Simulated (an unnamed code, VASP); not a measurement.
# P in two plane-wave programs, part 2 of 2

One calculation is typed for both programs; each brings its own data sets. How far apart do they land? Of the first pair: The structure shown is the start of the unnamed-code relaxation below; VASP solves that cell, so the two are compared at the walk's first step.

VASP 6.6.1 and the unnamed code.

So far. Step 3 (VASP: single point, PBE with D3(BJ), start cell, pair 1): The run ends at a pressure of -3.32 GPa, with forces up to 0.22 eV/Å.

### Step 6. VASP: single point, PBE with D3(BJ), cell relaxed in part, pair 2

Level of this step: PBE with D3(BJ); plane waves and PAW (P) (VASP).

The same cell, functional, mesh and smearing now go to VASP, with its own data sets.

INCAR reads:

```
SYSTEM = P
PREC = Accurate
ENCUT = 500
EDIFF = 1E-06
NELM = 120
ISMEAR = 1
SIGMA = 0.2
LREAL = .FALSE.
ALGO = Normal
GGA = PE
IVDW = 12
NBANDS = 16
LORBIT = 11
LWAVE = .FALSE.
LCHARG = .FALSE.
ISIF = 2
LASPH = .TRUE.
GGA_COMPAT = .FALSE.
KPAR = 2
```

POSCAR reads:

```
P
1.0
    1.7110143091     -5.2512385984      0.0000000000
    1.7110143091      5.2512385984      0.0000000000
    0.0000000000      0.0000000000      4.0349163240
P
4
Direct
    0.8960824977      0.1039175023      0.0682365158
    0.6039175023      0.3960824977      0.5682365158
    0.1039175023      0.8960824977      0.9317634842
    0.3960824977      0.6039175023      0.4317634842
```

KPOINTS reads:

```
Automatic mesh
0
Gamma
16 16 12
0 0 0
```

Potentials, in the order of the species: P (PBE family, release 64).

Run with:

```sh
> mpirun -np 2 vasp_std
```

Numbers of over 12 decimals in the logs are rounded to 6 here.

Log:

```text
[... set-up lines as in an earlier step ...]
 entering main loop
       N       E                     dE             d eps       ncg     rms          rms(c)
DAV:   1     0.555483853567E+02    0.55548E+02   -0.82849E+03 16352   0.103E+03
DAV:   2    -0.183653338547E+02   -0.73914E+02   -0.71524E+02 22312   0.158E+02
DAV:   3    -0.214587694945E+02   -0.30934E+01   -0.30777E+01 22280   0.345E+01
DAV:   4    -0.214894406016E+02   -0.30671E-01   -0.30660E-01 20384   0.412E+00
[...]
DAV:  10    -0.213729774449E+02   -0.17954E-04   -0.57445E-05 20696   0.444E-02    0.237E-02
DAV:  11    -0.213729860529E+02   -0.86080E-05   -0.12736E-05 19952   0.266E-02    0.761E-03
DAV:  12    -0.213729865142E+02   -0.46133E-06   -0.58195E-07 11072   0.540E-03
   1 F= -.22922209E+02 E0= -.22922539E+02  d E =0.988813E-03
```

OUTCAR, selected parts (step 6):

```text
 Edisp (eV)   -1.54922

  Total      -1.88628    -1.16959    -0.10966     0.00000    -0.00000     0.00000
  in kB     -41.68098   -25.84429    -2.42313     0.00000    -0.00000     0.00000
  external pressure =      -23.32 kB  Pullay stress =        0.00 kB

 POSITION                                       TOTAL-FORCE (eV/Angst)
 -----------------------------------------------------------------------------------
      1.71101     -4.15985      0.27533         0.000000     -0.044175      0.038809
      1.71101     -1.09139      2.29279         0.000000      0.044175      0.038809
      1.71101      4.15985      3.75959         0.000000      0.044175     -0.038809
      1.71101      1.09139      1.74213         0.000000     -0.044175     -0.038809
 -----------------------------------------------------------------------------------
    total drift:                                0.000000     -0.000000     -0.000000

  FREE ENERGIE OF THE ION-ELECTRON SYSTEM (eV)
  ---------------------------------------------------
  free  energy   TOTEN  =       -22.9222092616 eV

  energy  without entropy=      -22.9231980749  energy(sigma->0) =      -22.92253887

[... 1 part as in an earlier step ...]

[... 2 further parts left out ...]
[key lines of the parts left out:]
E-fermi :   7.0527
```

The run ends at a pressure of -2.33 GPa, with forces up to 0.059 eV/Å.

### Step 7. Differences

What differs besides the data sets and the points named for the pairs above, as far as they apply: the cutoff is 420 eV in the unnamed code and 500 eV in VASP; the unnamed code's pressure holds a Pulay correction, VASP's none. Total energies have different zeros and are not compared.

Compared:

```
      quantity  unnamed  VASP  difference
pressure (GPa)   -1.99  -2.33       +0.34
```

Forces (eV/Å; atoms numbered as in POSCAR):

| atom | unnamed code x, y, z | VASP x, y, z |
| --- | --- | --- |
| P1 | 0.000, 0.001, 0.000 | 0.000, -0.044, 0.039 |
| P2 | 0.000, -0.001, 0.000 | 0.000, 0.044, 0.039 |
| P3 | 0.000, -0.001, 0.000 | 0.000, 0.044, -0.039 |
| P4 | 0.000, 0.001, 0.000 | 0.000, -0.044, -0.039 |

The forces differ by 35 meV/Å r.m.s., where the r.m.s. force is 0.001 eV/Å in the unnamed code and 0.034 eV/Å in VASP: the atoms lie near their places of rest in the unnamed code, so a percentage would say little (all taken over all components).

### Step 8. The unnamed code: relaxation, PBE with D3(BJ)

The two programs are compared at the cell with which this relaxation starts, whose forces are those of its first step. The cell compared in this pair holds 73.92 Å³, against 72.51 Å³ for the pair before.

The structure compared here is the start of the unnamed-code relaxation; VASP solves that cell, so the two are compared at the walk's first step.

input.yaml reads:

```yaml
crystal:
  lattice:
    - [1.7276260985, -5.3022214974, 0.0]
    - [1.7276260985, 5.3022214974, 0.0]
    - [0.0, 0.0, 4.034916324]
  atoms:
    - { symbol: P, position: [0.8960824977, 0.1039175023, 0.0682365158] }
    - { symbol: P, position: [0.6039175023, 0.3960824977, 0.5682365158] }
    - { symbol: P, position: [0.1039175023, 0.8960824977, 0.9317634842] }
    - { symbol: P, position: [0.3960824977, 0.6039175023, 0.4317634842] }
  conventional_axes: [[1, 1, 0], [-1, 1, 0], [0, 0, 1]]
kpoints:
  mp_grid: { grid: [16, 16, 12] }
hamiltonian:
  xc: pbe
  dispersion: d3bj
  pseudopotentials: { kind: paw, paw: { folder: soft_1 } }
scf:
  occupations: { method: methfessel_paxton, width: 0.2 }
output:
  forces: true
  stress: true
  eigenvalues: true
relax:
  adjacent_minimum: "off"
  f_tol: 0.001
  max_steps: 60
  cell: { stress_tol: 0.01, fix: [a, b, gamma] }
```

Run with:

```sh
> dft run input.yaml --threads 8 --pin off --max-ram 16384MiB --backend cpu --events-out ev --progress --plain --runs-dir out
```

Log:

```text
[...]
Crystal: 4 atoms, lattice volume = 73.922 Å³
Basis set: ecut = 420 eV, 1449 PW (Γ), exchange–correlation on 80×80×54 points (8 copies of the dense FFT grid, shifted against one another)
Bands: 14, of which v1, the nominal top of the filled ones, is band 10 counted from 1 (9 counted from 0)
Symmetry: 8 space group operations
[...]
k-points: 511 of 3072
[...]
--- Relaxed structure (4 steps of the walk, 4 accepted, 1 SCFs on fresh bases) ---
[...]
cell:  # Å, volume = 73.0923 Å³
    - [1.7276260985, -5.3022214974, 0]
    - [1.7276260985, 5.3022214974, 0]
    - [0, 0, 3.989642]
  atoms:
    - { symbol: P, position: [0.896882, 0.103118, 0.066755] }
    - { symbol: P, position: [0.603118, 0.396882, 0.566755] }
    - { symbol: P, position: [0.103118, 0.896882, 0.933245] }
    - { symbol: P, position: [0.396882, 0.603118, 0.433245] }
[key lines of the parts left out:]
SCF converged after 5 iterations
Free energy (F): -3024.086077 eV
Fermi energy:    8.030114 eV
P = ⅓ Tr σ = -2.5273 GPa (-25.273 kbar)
```

Run time: 23 s. Hardware: 8 threads of Arm Neoverse V1, shared host; peak memory 0.8 GiB.

### Step 9. VASP: single point, PBE with D3(BJ), start cell, pair 3

The same cell, functional, mesh and smearing now go to VASP, with its own data sets.

INCAR, as its differences from that of step 6:

```diff
@@ -2,3 +2,3 @@
 PREC = Accurate
-ENCUT = 500
+ENCUT = 400
 EDIFF = 1E-06
```

POSCAR reads:

```
P
1.0
    1.7276260000     -5.3022210000      0.0000000000
    1.7276260000      5.3022210000      0.0000000000
    0.0000000000      0.0000000000      4.0349160000
P
4
Direct
    0.8960825096      0.1039174904      0.0682366126
    0.6039174904      0.3960825096      0.5682366126
    0.1039174904      0.8960825096      0.9317636352
    0.3960825096      0.6039174904      0.4317636352
```

KPOINTS is that of step 6.

Run with:

```sh
> mpirun -np 2 vasp_std
```

Log:

```text
[... set-up lines as in an earlier step ...]
 entering main loop
       N       E                     dE             d eps       ncg     rms          rms(c)
DAV:   1     0.472436359161E+02    0.47244E+02   -0.72045E+03 16352   0.861E+02
DAV:   2    -0.188004441907E+02   -0.66044E+02   -0.63939E+02 22576   0.146E+02
DAV:   3    -0.214438563876E+02   -0.26434E+01   -0.26307E+01 21992   0.315E+01
DAV:   4    -0.214700290001E+02   -0.26173E-01   -0.26165E-01 20608   0.375E+00
[...]
DAV:  10    -0.213646585175E+02   -0.23178E-04   -0.52773E-05 20600   0.426E-02    0.210E-02
DAV:  11    -0.213646664738E+02   -0.79563E-05   -0.11773E-05 19656   0.255E-02    0.799E-03
DAV:  12    -0.213646668925E+02   -0.41868E-06   -0.54747E-07 10864   0.512E-03
   1 F= -.22884029E+02 E0= -.22884312E+02  d E =0.849140E-03
```

OUTCAR, selected parts (step 9):

```text
 Edisp (eV)   -1.51936

  Total      -2.73819    -2.08308    -0.48345     0.00000     0.00000     0.00000
  in kB     -59.34748   -45.14862   -10.47833     0.00000     0.00000     0.00000
  external pressure =      -38.32 kB  Pullay stress =        0.00 kB

 POSITION                                       TOTAL-FORCE (eV/Angst)
 -----------------------------------------------------------------------------------
      1.72763     -4.20023      0.27533         0.000000     -0.212192      0.044868
      1.72763     -1.10199      2.29279         0.000000      0.212192      0.044868
      1.72763      4.20023      3.75959         0.000000      0.212192     -0.044868
      1.72763      1.10199      1.74213         0.000000     -0.212192     -0.044868
 -----------------------------------------------------------------------------------
    total drift:                                0.000000      0.000000     -0.000228

  FREE ENERGIE OF THE ION-ELECTRON SYSTEM (eV)
  ---------------------------------------------------
  free  energy   TOTEN  =       -22.8840294473 eV

  energy  without entropy=      -22.8848785871  energy(sigma->0) =      -22.88431249

[... 1 part as in an earlier step ...]

[... 2 further parts left out ...]
[key lines of the parts left out:]
E-fermi :   6.8042
```

The run ends at a pressure of -3.83 GPa, with forces up to 0.22 eV/Å.

### Step 10. Comparison

Forces (eV/Å; atoms numbered as in POSCAR):

```csv
atom,"unnamed code x, y, z","VASP x, y, z"
P1,"0.000, -0.171, 0.009","0.000, -0.212, 0.045"
P2,"0.000, 0.171, 0.009","0.000, 0.212, 0.045"
P3,"0.000, 0.171, -0.009","0.000, 0.212, -0.045"
P4,"0.000, -0.171, -0.009","0.000, -0.212, -0.045"
```

The forces differ by 32 meV/Å r.m.s., which is 25.4 % of the r.m.s. force of 0.125 eV/Å (both taken over all components).

### Step 11. Results

| Item | Value |
| --- | --- |
| r.m.s. force difference (single point, PBE with D3(BJ), start cell, pair 1) | 32 meV/Å |
| r.m.s. force difference (single point, PBE with D3(BJ), cell relaxed in part, pair 2) | 35 meV/Å |
| r.m.s. force difference (single point, PBE with D3(BJ), start cell, pair 3) | 32 meV/Å |

**Reading.** The r.m.s. force difference is 35 meV/Å (single point, PBE with D3(BJ), cell relaxed in part, pair 2), beyond the 12 meV/Å picked in this series as the mark of a large difference. What causes the difference of the single point, PBE with D3(BJ), start cell, pair 1 pair stays open here. What causes the difference of the single point, PBE with D3(BJ), cell relaxed in part, pair 2 pair stays open here. What causes the difference of the single point, PBE with D3(BJ), start cell, pair 3 pair stays open here. 1 further pair of this series is not shown here. Such differences can come from data sets, numerical settings and the points named under the comparisons, not from the functional's error against experiment.

[Lines on the potential files, build, host, timing and source positions are cut from VASP's logs without a mark.]

[Logs are printed without paths, hosts, clocks, repeated set-up lines and the standing remarks that a program may print on its own settings, such as how far it seeks lower states.]

[Hosts, paths, dates, database ids (printed as entryN), source tags and the programs' standing remarks are cut or masked in the printed files.]

[VASP runs that did not converge can be left out without a line of their own.]
